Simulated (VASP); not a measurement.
# P8Au8O31 (a cell with a defect) (V_O2) in VASP: a series of runs, part 2 of 2

VASP 6.6.1. The steps go on from the part before.

## Step 3: Single point, PBEsol

File INCAR:

```
PREC = Accurate
ENCUT = 520
EDIFF = 1E-7
ISMEAR = -1
SIGMA = 0.01
LREAL = Auto
LASPH = T
NELM = 100
ALGO = Normal
ISIF = 2
LWAVE = F
LCHARG = F
GGA = PS
NBANDS = 186
```

File KPOINTS:

```
Automatic mesh
0
Gamma
  1 1 1
```

File POSCAR:

```
P8Au8O31
1.0
   -1.0596164100      5.9871243200      7.5718647200
    6.6116057900      0.0000000000      7.4920727700
    7.6712221900      5.9871243200     -0.0797919500
P Au O
8 8 31
Direct
    0.1632309822      0.0866425131      0.4129076043
    0.1656599988      0.0869916479      0.9246694843
    0.6631589718      0.5887608305      0.3966286057
    0.6493534440      0.5885086136      0.8994607895
    0.3315218149      0.4134956616      0.0686534614
    0.3733358635      0.4152746386      0.6044346962
    0.8374545523      0.9120870669      0.0865319076
    0.8390699755      0.9148222310      0.5969102753
   -0.0014641544      0.5007250860      0.2386390895
    0.0070885698      0.5003878915      0.7782528442
    0.4988089822     -0.0008365503      0.2446388132
    0.5037898917     -0.0028494371      0.7615057001
    0.0008202260     -0.0090875243      0.2569877991
   -0.0006442172      0.0114623016      0.7526425351
    0.4930639407      0.5029464448      0.2400686327
    0.4896599490      0.4865506097      0.7215236715
    0.1423068870      0.9372703174      0.0816332326
    0.1446202872      0.9485350533      0.5828772417
    0.6236388699      0.4462579321      0.0653803283
    0.6551452347      0.4345036358      0.5579591231
    0.3281202452      0.0862136643      0.3899440930
    0.3344696656      0.0732037478      0.9132081130
    0.8253947588      0.5919145796      0.3781689000
    0.8098942211      0.5898166717      0.8979895989
    0.3575805775      0.5502393960      0.4241167834
    0.3393052507      0.5476399878      0.8930581222
    0.8596571678      0.0530731805      0.4283160479
    0.8558516778      0.0634303119      0.9277142614
    0.1685126983      0.4067283120      0.0983519190
    0.2114743338      0.4102750976      0.6669205185
    0.6728144279      0.9146653788      0.1005065373
    0.6749404491      0.9158450765      0.6140441081
    0.1632461964      0.0389474380      0.2837653254
    0.1546732209      0.0713964062      0.7770632000
    0.6554772662      0.5593792072      0.2568228612
    0.6506440012      0.5466520014      0.7694504572
    0.0246111299      0.2644045579      0.4030011368
    0.0347559037      0.2591634293      0.9345519452
    0.5254390663      0.7593060270      0.4032601290
    0.5111038677      0.7640324627      0.8989232074
    0.3303835326      0.4630949896      0.1978509452
    0.8412197572      0.9380229632      0.2301508854
    0.8387272776      0.9589080682      0.7286593605
    0.4726929649      0.2354967289      0.0811664725
    0.4980226527      0.2319844022      0.6174596240
    0.9726998534      0.7401721713      0.0798622607
    0.9796956890      0.7362873971      0.6102522478
```

Potentials or basis: VASP PAW PBE potentials, release 64 (P, Au, O).

Run with:

```console
$ cat potpaw_PBE.64/P/POTCAR potpaw_PBE.64/Au/POTCAR potpaw_PBE.64/O/POTCAR > POTCAR
$ mpirun -np 1 vasp_gam > vasp.out
```

Run time: 3.6 min. Hardware: 1 thread of Intel Xeon Platinum 8375C at 2.90GHz (Ice Lake), shared host; peak memory 0.78 GiB.

It converged, with:

```
Free energy            : -301.4817 eV
Pressure               : -0.7 GPa
Largest force          : 0.470 eV/Å
Band gap on the k mesh : 1.76 eV
```

Forces in eV/Å, atoms in the order of the input:
```
P    0.000 -0.229 -0.048
P    0.059 -0.434 -0.058
P   -0.003 -0.317 -0.102
P   -0.061 -0.199 -0.059
P    0.080  0.455  0.085
P   -0.141 -0.036 -0.025
P    0.017  0.237  0.038
P   -0.031  0.401  0.025
Au   0.012 -0.015  0.017
Au  -0.028  0.010 -0.008
Au   0.001  0.028 -0.020
Au   0.025 -0.009  0.023
Au   0.016  0.002 -0.009
Au  -0.017 -0.004  0.005
Au   0.025 -0.017 -0.027
Au   0.148  0.125  0.150
O    0.085  0.064 -0.107
O    0.085  0.025 -0.094
O    0.059  0.040 -0.062
O    0.059  0.057 -0.101
O   -0.106  0.033  0.150
O   -0.107  0.101  0.189
O   -0.121  0.070  0.169
O   -0.046  0.033  0.106
O   -0.049  0.010  0.100
O   -0.127 -0.137  0.076
O   -0.111 -0.072  0.106
O   -0.067 -0.018  0.108
O    0.094 -0.070 -0.123
O    0.109  0.008 -0.106
O    0.084 -0.037 -0.144
O    0.100 -0.080 -0.160
O    0.015  0.026 -0.031
O    0.030  0.069 -0.048
O    0.030  0.047 -0.043
O   -0.036 -0.049 -0.071
O   -0.016  0.020  0.036
O   -0.044  0.078  0.082
O   -0.015  0.038  0.064
O   -0.009 -0.002  0.046
O   -0.066 -0.078  0.020
O   -0.030 -0.026  0.038
O   -0.014 -0.060  0.043
O    0.037 -0.071 -0.053
O    0.016  0.074 -0.061
O    0.017 -0.013 -0.055
O    0.040 -0.078 -0.066
```

Stress tensor (GPa, compression positive):
```
-0.88 -0.63 -1.06
-0.63 -1.01 -0.45
-1.06 -0.45 -0.32
```

Levels at points of the mesh, in eV from the valence-band top:
```tsv
k point	band 153	band 154	band 155	band 156	band 157	band 158	band 159	band 160	band 161	band 162
(0.00, 0.00, 0.00)	-0.32	-0.22	-0.09	-0.06	0.00	1.76	1.84	1.97	2.07	2.07
```

Caveat: the k points lie up to 0.82 Å⁻¹ apart; the PAW data sets were made with another functional, which shifts forces and pressure a little; spin-orbit coupling is left out, which moves the levels of the heavy elements.

## Step 4: Single point, PBEsol, collinear spin

File INCAR:

```
SYSTEM = P8Au8O31
PREC = Accurate
ENCUT = 520
EDIFF = 1E-6
ISMEAR = -1
SIGMA = 0.01
LREAL = Auto
LASPH = .TRUE.
NELM = 150
ALGO = Normal
ISIF = 2
LWAVE = .FALSE.
LCHARG = .TRUE.
ISPIN = 2
MAGMOM = 0 0 0 0 0 0 0 0 0.04 0.02 0.03 0.04 0.03 0.02 0.02 0.03 0.04 0.03 0.02 0.03 0.03 0.05 0.04 0.03 0.02 0.05 0.04 0.03 0.05 0.02 0.03 0.04 0 0.01 0 0 0 0.01 0.01 0.01 0.01 0 0.01 0.01 0.01 0 0.01
LORBIT = 11
NUPDOWN = 1.0
LMAXMIX = 4
GGA = PS
LELF = .TRUE.
LVHAR = .TRUE.
NBANDS = 190
NELECT = 313.0
```

File KPOINTS:

```
Automatic mesh
0
G
  1 1 1
  0 0 0
```

File POSCAR:

```
P8Au8O31
1.0
   -1.0596164100      5.9871243200      7.5718647200
    6.6116057900      0.0000000000      7.4920727700
    7.6712221900      5.9871243200     -0.0797919500
P Au O
8 8 31
Direct
    0.1605695230      0.0894357413      0.4103034134
    0.1617324449      0.0913299828      0.9216238471
    0.6603923367      0.5902802086      0.3950787942
    0.6455752256      0.5913357640      0.8944527472
    0.3350934464      0.4107377179      0.0731474964
    0.3748280432      0.4131390385      0.6066401834
    0.8409493832      0.9086546643      0.0901115519
    0.8419276866      0.9102978442      0.5989857394
   -0.0014599985      0.5005720704      0.2385969169
    0.0064195074      0.4998833712      0.7759451420
    0.4999564859     -0.0015923122      0.2467026125
    0.5030038634     -0.0020040726      0.7606862003
    0.0017434206     -0.0093804895      0.2573933298
   -0.0007012319      0.0104750955      0.7526371047
    0.4926686920      0.5040222460      0.2393492420
    0.4897013575      0.4880675862      0.7229739506
    0.1405860809      0.9406894098      0.0813166901
    0.1410916030      0.9514240876      0.5812968990
    0.6204150382      0.4505765183      0.0632593986
    0.6534635888      0.4372261298      0.5593252442
    0.3266310853      0.0893687475      0.3861062529
    0.3339154379      0.0743930720      0.9091106894
    0.8248923686      0.5928062467      0.3740631077
    0.8072939382      0.5937244002      0.8900116543
    0.3633489584      0.5472410327      0.4260667324
    0.3376608750      0.5442774260      0.8937227850
    0.8619285517      0.0493600571      0.4287301605
    0.8600922038      0.0592978658      0.9293917575
    0.1703696066      0.4045539768      0.1033336872
    0.2127203848      0.4063726456      0.6696620686
    0.6744949935      0.9117531587      0.1064625680
    0.6738593788      0.9167467050      0.6158089015
    0.1627153508      0.0382936848      0.2838881378
    0.1504895750      0.0733773884      0.7770210708
    0.6548425296      0.5562836945      0.2587075402
    0.6493377795      0.5438071286      0.7681388308
    0.0236603391      0.2663287483      0.4013075463
    0.0381866590      0.2613006275      0.9362569721
    0.5263451680      0.7606777121      0.4026747297
    0.5077228517      0.7672992287      0.8908248284
    0.3299577138      0.4678997498      0.1963595981
    0.8444112584      0.9370967315      0.2310891754
    0.8426423312      0.9549755044      0.7287981637
    0.4738587782      0.2336082702      0.0857040607
    0.5020579383      0.2288313531      0.6255195044
    0.9729881540      0.7377021235      0.0814851294
    0.9758917763      0.7330559991      0.6063877448
```

Run with:

```console
$ cat potpaw_PBE.64/P/POTCAR potpaw_PBE.64/Au/POTCAR potpaw_PBE.64/O/POTCAR > POTCAR
$ mpirun -np 1 vasp_gam > vasp.out
```

Run time: 7.8 min. Hardware: 1 thread of Intel Xeon Platinum 8375C at 2.90GHz (Ice Lake), shared host; peak memory 1.1 GiB.

It converged, with:

```
Free energy                                           : -302.6798 eV
Largest force                                         : 0.422 eV/Å
Net moment                                            : 1.00 μB per cell
Site moments                                          : P -0.00; Au +0.04, +0.02, +0.03; O +0.04, +0.03, +0.02, +0.05, +0.00, +0.01 μB
Valence electrons inside the program's atomic spheres : P 2.41, 2.42, 2.40, 2.38; Au 9.64, 9.62, 9.63, 9.61, 9.60; O 5.07, 5.08, 5.10, 5.09, 5.11
```

Forces on the atoms (eV/Å):
```
P    0.001  0.239  0.033
P   -0.036  0.418  0.042
P    0.000  0.286  0.090
P    0.072  0.241  0.073
P   -0.063 -0.406 -0.059
P    0.145  0.012 -0.010
P   -0.012 -0.244 -0.026
P    0.012 -0.386 -0.019
Au  -0.027  0.010 -0.005
Au  -0.019  0.022  0.012
Au   0.017 -0.025  0.011
Au  -0.010 -0.010  0.029
Au  -0.014 -0.004 -0.007
Au   0.010  0.002  0.013
Au   0.070  0.027 -0.009
Au  -0.093 -0.108 -0.160
O   -0.137 -0.066  0.097
O   -0.117 -0.027  0.084
O   -0.141 -0.069  0.070
O   -0.106 -0.049  0.091
O    0.141 -0.035 -0.134
O    0.151 -0.082 -0.175
O    0.174 -0.067 -0.158
O    0.109 -0.069 -0.131
O    0.046 -0.029 -0.072
O    0.122  0.118 -0.065
O    0.154  0.080 -0.097
O    0.114  0.022 -0.096
O   -0.131  0.049  0.105
O   -0.107  0.024  0.144
O   -0.139  0.040  0.125
O   -0.150  0.072  0.149
O   -0.028  0.004  0.074
O   -0.035 -0.049  0.076
O   -0.037 -0.015  0.074
O   -0.005  0.022  0.052
O    0.018  0.012 -0.071
O    0.044 -0.056 -0.096
O    0.023 -0.001 -0.091
O    0.002  0.022 -0.102
O    0.046  0.033 -0.041
O    0.034  0.007 -0.072
O    0.014  0.040 -0.077
O   -0.048  0.031  0.085
O   -0.021 -0.059  0.059
O   -0.022 -0.007  0.085
O   -0.021  0.026  0.100
```

Caveat: the k points lie up to 0.82 Å⁻¹ apart; the cell carries a net charge on a neutralising background, which shifts energy and pressure; the cell is charged against a uniform background, so pressure and absolute levels hang on convention; the PAW data sets were made with another functional, which shifts forces and pressure a little; spin-orbit coupling is left out, which moves the levels of the heavy elements; the total moment is fixed, so each spin has its own Fermi level.
